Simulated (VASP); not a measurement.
# NiPbF6 (R-3) in VASP: single point with r2SCAN+U

Aim: the single point of NiPbF6 with r2SCAN+U.

All numbers are computed with VASP 6.6.1; they aren't measurements. Logs are shortened: lines on timing, memory, paths and dates and some standing lists are left out, and cuts for length are marked.

## Step 1: The cell of the first run

It takes space group R-3 (No. 148, trigonal). Conventional cell: a = 5.246 Å, b = 5.246 Å, c = 14.098 Å, α = 90.00°, β = 90.00°, γ = 120.00°. Within 2.8 Å of Pb (site symmetry -3) lie 6 F at 2.13 Å. Ni (site symmetry -3) has 6 F at 1.98 Å within 2.6 Å. Within 2.6 Å of F (site symmetry 1) lie 1 Ni at 1.98 Å and 1 Pb at 2.13 Å.

## Step 2: Single point, r2SCAN+U, collinear spin, ferromagnetic start

POSCAR reads:

```
NiPbF6
1.0
    2.6232304300      1.5145253600      4.6993285100
   -2.6232304300      1.5145253600      4.6993285100
    0.0000000000     -3.0290406600      4.6993285100
Pb Ni F
1 1 6
Direct
    0.5000000000      0.5000000000      0.5000000000
    0.0000000000      0.0000000000      0.0000000000
    0.2390000000      0.6190000000      0.9020000000
    0.9020000000      0.2390000000      0.6190000000
    0.6190000000      0.9020000000      0.2390000000
    0.7610000000      0.3810000000      0.0980000000
    0.0980000000      0.7610000000      0.3810000000
    0.3810000000      0.0980000000      0.7610000000
```

INCAR.step1 reads:

```
  PREC = Accurate
  ENCUT = 520
  ISMEAR = -1
  SIGMA = 0.1
  LREAL = F
  LASPH = T
  NELM = 150
  ISPIN = 2
  MAGMOM = 0 1.7 0 0 0 0 0 0
  LMAXMIX = 4
  LDAU = T
  LDAUTYPE = 2
  LDAUL = -1 2 -1
  LDAUU = 0 1.58 0
  LDAUJ = 0 0 0
  NBANDS = 47
  GGA = PE
  ALGO = Normal
  EDIFF = 1E-4
  LWAVE = T
  LCHARG = F
```

INCAR.step2 reads:

```
  PREC = Accurate
  ENCUT = 520
  EDIFF = 1E-6
  ISMEAR = -1
  SIGMA = 0.1
  LREAL = F
  LASPH = T
  NELM = 150
  ALGO = Normal
  ISIF = 2
  LWAVE = F
  LCHARG = F
  ISPIN = 2
  MAGMOM = 0 1.7 0 0 0 0 0 0
  LORBIT = 11
  LMAXMIX = 4
  LDAU = T
  LDAUTYPE = 2
  LDAUL = -1 2 -1
  LDAUU = 0 1.58 0
  LDAUJ = 0 0 0
  LDAUPRINT = 1
  METAGGA = R2SCAN
  LMIXTAU = T
  NBANDS = 47
  ISTART = 1
```

KPOINTS reads:

```
Automatic mesh
0
Gamma
  4 4 4
```

Potentials or basis: VASP PAW PBE potentials, release 64 (Pb_d, Ni, F).

Run with:

```bash
> cat potpaw_PBE.64/Pb_d/POTCAR potpaw_PBE.64/Ni/POTCAR potpaw_PBE.64/F/POTCAR > POTCAR
> cp INCAR.step1 INCAR
> mpirun -np 1 vasp_std > vasp.out
> cp INCAR.step2 INCAR
> mpirun -np 1 vasp_std > vasp.out
```

OUTCAR:

```text
PREC = Accurate
   ENCUT = 520
   EDIFF = 1E-6
   ISMEAR = -1
   LREAL = F
   LASPH = T
   NELM = 150
   ISIF = 2
   ISPIN = 2
   LORBIT = 11
   METAGGA = R2SCAN
   ISTART = 1

 ion  position               nearest neighbor table
   1  0.500  0.500  0.500-   3 2.13   6 2.13   4 2.13   7 2.13   5 2.13   8 2.13
   2  0.000  0.000  0.000-   4 1.98   7 1.98   6 1.98   3 1.98   5 1.98   8 1.98
   3  0.239  0.619  0.902-   2 1.98   1 2.13
   4  0.902  0.239  0.619-   2 1.98   1 2.13
   5  0.619  0.902  0.239-   2 1.98   1 2.13
   6  0.761  0.381  0.098-   2 1.98   1 2.13
   7  0.098  0.761  0.381-   2 1.98   1 2.13
   8  0.381  0.098  0.761-   2 1.98   1 2.13

  LATTYP: Found a trigonal (rhomboedric) cell.
 ALAT       =     5.5909581826
 COS(alpha) =     0.5597185472

  Lattice vectors:

 A1 = (   2.6232304300,   1.5145253600,   4.6993285100)
 A2 = (  -2.6232304300,   1.5145253600,   4.6993285100)
 A3 = (   0.0000000000,  -3.0290406600,   4.6993285100)

Analysis of symmetry for initial positions (statically):
=====================================================================
 Subroutine PRICEL returns:
 Original cell was already a primitive cell.

 Routine SETGRP: Setting up the symmetry group for a
 trigonal (rhombohedral) supercell.

 Subroutine GETGRP returns: Found  6 space group operations
 (whereof  6 operations were pure point group operations)
 out of a pool of 12 trial point group operations.

The static configuration has the point symmetry S_6 .

Analysis of symmetry for dynamics (positions and initial velocities):
=====================================================================
 Subroutine PRICEL returns:
 Original cell was already a primitive cell.

 Routine SETGRP: Setting up the symmetry group for a
 trigonal (rhombohedral) supercell.

 Subroutine GETGRP returns: Found  6 space group operations
 (whereof  6 operations were pure point group operations)
 out of a pool of 12 trial point group operations.

The dynamic configuration has the point symmetry S_6 .

Analysis of structural, dynamic, and magnetic symmetry:
=====================================================================
 Subroutine PRICEL returns:
 Original cell was already a primitive cell.

 Routine SETGRP: Setting up the symmetry group for a
 trigonal (rhombohedral) supercell.

 Subroutine GETGRP returns: Found  6 space group operations
 (whereof  6 operations were pure point group operations)
 out of a pool of 12 trial point group operations.

The overall configuration has the point symmetry S_6 .

 Subroutine INISYM returns: Found  6 space group operations
 (whereof  6 operations are pure point group operations),
 and found     1 'primitive' translations

----------------------------------------------------------------------------------------

                                     Primitive cell

  volume of cell :     112.0209

  direct lattice vectors                    reciprocal lattice vectors
     2.623230430  1.514525360  4.699328510     0.190604681  0.110045721  0.070932041
    -2.623230430  1.514525360  4.699328510    -0.190604681  0.110045721  0.070932041
     0.000000000 -3.029040660  4.699328510     0.000000000 -0.220091443  0.070932277

  length of vectors
     5.590958183  5.590958183  5.590954817     0.231239183  0.231239183  0.231239337

  position of ions in fractional coordinates (direct lattice)
     0.500000000  0.500000000  0.500000000
     0.000000000  0.000000000  0.000000000
     0.239000000  0.619000000  0.902000000
     0.902000000  0.239000000  0.619000000
     0.619000000  0.902000000  0.239000000
     0.761000000  0.381000000  0.098000000
     0.098000000  0.761000000  0.381000000
     0.381000000  0.098000000  0.761000000

  ion indices of the primitive-cell ions
   primitive index   ion index
                 1           1
                 2           2
                 3           3
                 4           4
[... 58 lines left out ...]
   ICHARG =      0    charge: 1-file 2-atom 10-const
   ISPIN  =      2    spin polarized calculation?
   LNONCOLLINEAR =      F non collinear calculations
   LSORBIT =      F    spin-orbit coupling
   LASPH  =      T    aspherical Exc in radial PAW
   ENCUT  =  520.0 eV  38.22 Ry    6.18 a.u.  10.40 10.40 10.40*2*pi/ulx,y,z
   NELM   =    150;   NELMIN=  2; NELMDL=  0     # of ELM steps
   EDIFF  = 0.1E-05   stopping-criterion for ELM
   LREAL  =      F    real-space projection
[... 7 lines left out ...]
   TEBEG  =    0.0;   TEEND  =   0.0 temperature during run
   PSTRESS=    0.0 pullay stress
   NELECT =      66.0000    total number of electrons
   NUPDOWN=      -1.0000    fix difference up-down
   EMIN   =  10.00;   EMAX   =-10.00  energy-range for DOS
   EFERMI =   0.00;   METHOD = LEGACY
   ISMEAR =    -1;   SIGMA  =   0.10  broadening in eV -4-tet -1-fermi 0-gaus
   EFERMI_NEDOS =   21; number of points for ismear=-14 and -15
   IALGO  =     38    algorithm
   IMIX   =      4    mixing-type and parameters
     AMIX     =   0.40;   BMIX     =  1.00
     AMIX_MAG =   1.60;   BMIX_MAG =  1.00
  volume/ion in A,a.u.               =      14.00        94.49
  Fermi-wavevector in a.u.,A,eV,Ry     =   1.372429  2.593514 25.627396  1.883560
  Thomas-Fermi vector in A             =   2.498037
   LORBIT       =     11    0 simple, 1 ext, 2 COOP (PROOUT), +10 PAW based schemes
 LDA+U is selected, type is set to LDAUTYPE =  2
   angular momentum for each species LDAUL =    -1    2   -1
   U (eV)           for each species LDAUU =   0.0  1.6  0.0
   J (eV)           for each species LDAUJ =   0.0  0.0  0.0
   METAGGA = R2SCAN    functional components
   LHFCALC =     F    Hartree Fock is set to
   AEXX    =    0.0000 exact exchange contribution
   IVDW    =     0    specifies the selected vdW correction
   LEPSILON=     F    determine dielectric tensor
   LRPA    =     F    only Hartree local field effects (RPA)
 spin polarized calculation
  energy-cutoff  :      520.00
  volume of cell :      112.02
 maximum number of plane-waves:      3032
 NGX is ok and might be reduce to    42
   NGX = 21   NGY = 21   NGZ = 21

atom =   2  type =  2  l = 2

 onsite density matrix

spin component  1

  0.9864  0.0156 -0.0000 -0.0102 -0.0000
  0.0156  1.0002  0.0000 -0.0000 -0.0102
 -0.0000  0.0000  0.9779  0.0000 -0.0000
 -0.0102 -0.0000  0.0000  1.0002 -0.0156
 -0.0000 -0.0102 -0.0000 -0.0156  0.9864

spin component  2

  0.6919 -0.3593  0.0000  0.1551  0.0000
 -0.3593  0.4065  0.0000  0.0000  0.1551
  0.0000  0.0000  0.9755 -0.0000 -0.0000
  0.1551  0.0000 -0.0000  0.4065  0.3593
  0.0000  0.1551 -0.0000  0.3593  0.6919

 occupancies and eigenvectors

  o =  0.1326  v =  0.0000  0.0000  0.0000  0.0000  0.0000 -0.5459 -0.6172  0.0000  0.5389 -0.1751      0.0000  0.0000  0.0000  0.0000  0.0000  0.0000  0.0000  0.0000  0.0000  0.0000
  o =  0.1326  v =  0.0000  0.0000  0.0000  0.0000  0.0000 -0.1751 -0.5389  0.0000 -0.6172  0.5459      0.0000  0.0000  0.0000  0.0000  0.0000  0.0000  0.0000  0.0000  0.0000  0.0000
  o =  0.9657  v =  0.0000  0.0000  0.0000  0.0000  0.0000  0.5193 -0.5094 -0.0000 -0.2631 -0.6337      0.0000  0.0000  0.0000  0.0000  0.0000  0.0000  0.0000  0.0000  0.0000  0.0000
  o =  0.9657  v =  0.0000  0.0000  0.0000  0.0000  0.0000  0.6337 -0.2631  0.0000  0.5094  0.5193      0.0000  0.0000  0.0000  0.0000  0.0000  0.0000  0.0000  0.0000  0.0000  0.0000
  o =  0.9734  v = -0.4544  0.5258  0.0000  0.2240  0.6833  0.0000  0.0000  0.0000  0.0000  0.0000      0.0000  0.0000  0.0000  0.0000  0.0000  0.0000  0.0000  0.0000  0.0000  0.0000
  o =  0.9734  v = -0.6833  0.2240 -0.0001 -0.5258 -0.4544  0.0000  0.0000  0.0000  0.0000  0.0000      0.0000  0.0000  0.0000  0.0000  0.0000  0.0000  0.0000  0.0000  0.0000  0.0000
  o =  0.9755  v =  0.0000  0.0000  0.0000  0.0000  0.0000  0.0000 -0.0000 -1.0000  0.0000  0.0000      0.0000  0.0000  0.0000  0.0000  0.0000  0.0000  0.0000  0.0000  0.0000  0.0000
  o =  0.9779  v = -0.0000 -0.0000  1.0000 -0.0001 -0.0001  0.0000  0.0000  0.0000  0.0000  0.0000      0.0000  0.0000  0.0000  0.0000  0.0000  0.0000  0.0000  0.0000  0.0000  0.0000
  o =  1.0132  v = -0.5578 -0.5713 -0.0000  0.5890 -0.1244  0.0000  0.0000  0.0000  0.0000  0.0000      0.0000  0.0000  0.0000  0.0000  0.0000  0.0000  0.0000  0.0000  0.0000  0.0000
  o =  1.0132  v =  0.1244  0.5890  0.0000  0.5713 -0.5578  0.0000  0.0000  0.0000  0.0000  0.0000      0.0000  0.0000  0.0000  0.0000  0.0000  0.0000  0.0000  0.0000  0.0000  0.0000

 number of electron      65.9999972 magnetization       2.0002951

 Free energy of the ion-electron system (eV)
  ---------------------------------------------------
  ext. energy  EPLUGINS =         0.00000000
  ---------------------------------------------------
  free energy    TOTEN  =      -103.57330393 eV

  energy without entropy =     -103.57293727  energy(sigma->0) =     -103.57312060

 E-fermi :   0.5081     XC(G=0):  -9.9698

 val. band max:       -0.3317558304   @ k =   0.5000   0.5000  -0.0000
 cond. band min:       0.9791914708   @ k =   0.0000   0.0000   0.0000
 fundamental gap:      1.3109473012
 Fermi energy:         0.5081327806

 spin component 1

 k-point     1 :       0.0000    0.0000    0.0000
  band No.  band energies     occupation
      1     -23.6691      1.00000
      2     -23.2151      1.00000
      3     -23.2150      1.00000
      4     -23.0258      1.00000
      5     -23.0076      1.00000
      6     -23.0076      1.00000
[... 661 lines left out ...]
     44      14.3862      0.00000
     45      15.5037      0.00000
 Fermi energy:         0.5081327806

 spin component 2

 k-point     1 :       0.0000    0.0000    0.0000
  band No.  band energies     occupation
      1     -23.5976      1.00000
      2     -23.1235      1.00000
      3     -23.1235      1.00000
      4     -22.9508      1.00000
      5     -22.9323      1.00000
      6     -22.9323      1.00000
[... 661 lines left out ...]
     44      14.4141      0.00000
     45      15.5970      0.00000
 [bands above 45 left out]

------------------------ aborting loop because EDIFF is reached ----------------------------------------

  FORCE on cell =-STRESS in cart. coord.  units (eV):
  Direction    XX          YY          ZZ          XY          YZ          ZX
  --------------------------------------------------------------------------------------
  -------------------------------------------------------------------------------------
  Total       -2.8083825     -2.8083796     -2.2969675      0.0001198     -0.0000016      0.0000000
  in kB      -40.1668483    -40.1668065    -32.8523422      0.0017135     -0.0000234      0.0000000
  external PRESSURE =     -37.7286657 kB  Pullay stress =       0.0000000 kB

 VOLUME and BASIS-vectors are now :
 -----------------------------------------------------------------------------
  energy-cutoff  :      520.00
  volume of cell :      112.02
      direct lattice vectors                 reciprocal lattice vectors
     2.623230430  1.514525360  4.699328510     0.190604681  0.110045721  0.070932041
    -2.623230430  1.514525360  4.699328510    -0.190604681  0.110045721  0.070932041
     0.000000000 -3.029040660  4.699328510     0.000000000 -0.220091443  0.070932277

 POSITION                                       TOTAL-FORCE (eV/Angst)
 -----------------------------------------------------------------------------------
      0.00000      0.00001      7.04899         0.000000      0.000000     -0.000000
      0.00000      0.00000      0.00000        -0.000000      0.000000     -0.000000
     -0.99683     -1.43273      8.27082         0.214521      0.315754     -0.301807
      1.73920     -0.14690      8.27082        -0.380712      0.027904     -0.301807
     -0.74237      1.57965      8.27082         0.166190     -0.343658     -0.301807
      0.99683      1.43274      5.82717        -0.214521     -0.315754      0.301807
     -1.73920      0.14691      5.82717         0.380712     -0.027904      0.301807
      0.74237     -1.57964      5.82717        -0.166190      0.343658      0.301807
 -----------------------------------------------------------------------------------
    total drift:                               -0.000000      0.000000     -0.000000

  FREE ENERGIE OF THE ION-ELECTRON SYSTEM (eV)
  ---------------------------------------------------
  free  energy   TOTEN  =      -103.5733039300 eV

  energy  without entropy=     -103.5729372714  energy(sigma->0) =     -103.57312060

 total charge

# of ion       s       p       d       tot
------------------------------------------
    1        0.935   0.638  10.034  11.607
    2        0.288   0.393   8.101   8.782
    3        1.744   4.350   0.000   6.094
    4        1.744   4.350   0.000   6.094
    5        1.744   4.350   0.000   6.094
    6        1.744   4.350   0.000   6.094
    7        1.744   4.350   0.000   6.094
    8        1.744   4.350   0.000   6.094
--------------------------------------------------
tot         11.689  27.129  18.135  56.953

 magnetization (x)

# of ion       s       p       d       tot
------------------------------------------
    1        0.013   0.006   0.002   0.021
    2        0.006   0.005   1.779   1.791
    3        0.003   0.026   0.000   0.029
    4        0.003   0.026   0.000   0.029
    5        0.003   0.026   0.000   0.029
    6        0.003   0.026   0.000   0.029
    7        0.003   0.026   0.000   0.029
    8        0.003   0.026   0.000   0.029
--------------------------------------------------
tot          0.035   0.168   1.781   1.984
```

Wall time 10 min (1 thread of Intel Xeon Platinum 8488C (Sapphire Rapids), shared host); peak memory 0.41 GiB.

What came out:

```
Free energy                                           : -103.5733 eV
Pressure                                              : -3.8 GPa
Largest force                                         : 0.487 eV/Å
Band gap on the k mesh                                : 1.31 eV (least direct gap 1.37 eV)
Net moment                                            : 2.00 μB per cell
Site moments                                          : Pb +0.02; Ni +1.79; F +0.03 μB
Valence electrons inside the program's atomic spheres : Pb 11.61; Ni 8.78; F 6.09
```

Forces on the atoms (eV/Å):
```
Pb   0.000  0.000  0.000
Ni   0.000  0.000  0.000
F    0.215  0.316 -0.302
F   -0.381  0.028 -0.302
F    0.166 -0.344 -0.302
F   -0.215 -0.316  0.302
F    0.381 -0.028  0.302
F   -0.166  0.344  0.302
```

Levels at points of the mesh, in eV from the valence-band top:
Spin up:
| k point | band 30 | band 31 | band 32 | band 33 | band 34 | band 35 | band 36 | band 37 | band 38 | band 39 |
| --- | --- | --- | --- | --- | --- | --- | --- | --- | --- | --- |
| (0.00, 0.00, 0.00) | -1.04 | -1.00 | -1.00 | -0.27 | -0.27 | 1.31 | 9.10 | 9.23 | 9.91 | 9.91 |
| (0.50, 0.00, 0.00) | -1.15 | -1.06 | -0.88 | -0.70 | -0.57 | 2.17 | 7.79 | 9.44 | 9.98 | 11.23 |
| (0.50, 0.50, 0.00) | -1.31 | -1.06 | -0.78 | -0.69 | -0.29 | 2.72 | 8.63 | 9.25 | 9.44 | 10.42 |
| (0.50, 0.50, 0.50) | -1.01 | -1.01 | -0.97 | -0.65 | -0.65 | 2.22 | 7.44 | 10.15 | 10.15 | 11.11 |
Spin down:
```tsv
k point	band 30	band 31	band 32	band 33	band 34	band 35
(0.00, 0.00, 0.00)	-0.19	-0.06	-0.06	1.40	4.83	4.83
(0.50, 0.00, 0.00)	-0.23	-0.15	-0.07	2.24	4.60	4.72
(0.50, 0.50, 0.00)	-0.34	-0.11	0.00	2.10	4.83	5.15
(0.50, 0.50, 0.50)	-0.14	-0.12	-0.12	2.28	4.66	4.66
```

Eigenvalues of the final occupation matrices:
| site | spin | trace | eigenvalues |
| --- | --- | --- | --- |
| site 2 d | 1 | 4.95 | 0.97 0.97 0.98 1.01 1.01 |
| site 2 d | 2 | 3.17 | 0.13 0.13 0.97 0.97 0.98 |

Caveat: the cell stands under tension; the PAW data sets were made with another functional, which shifts forces and pressure a little; spin-orbit coupling is left out, which moves the levels of the heavy elements; a cell with one magnetic atom can't hold antiferromagnetic order, which such compounds often take.
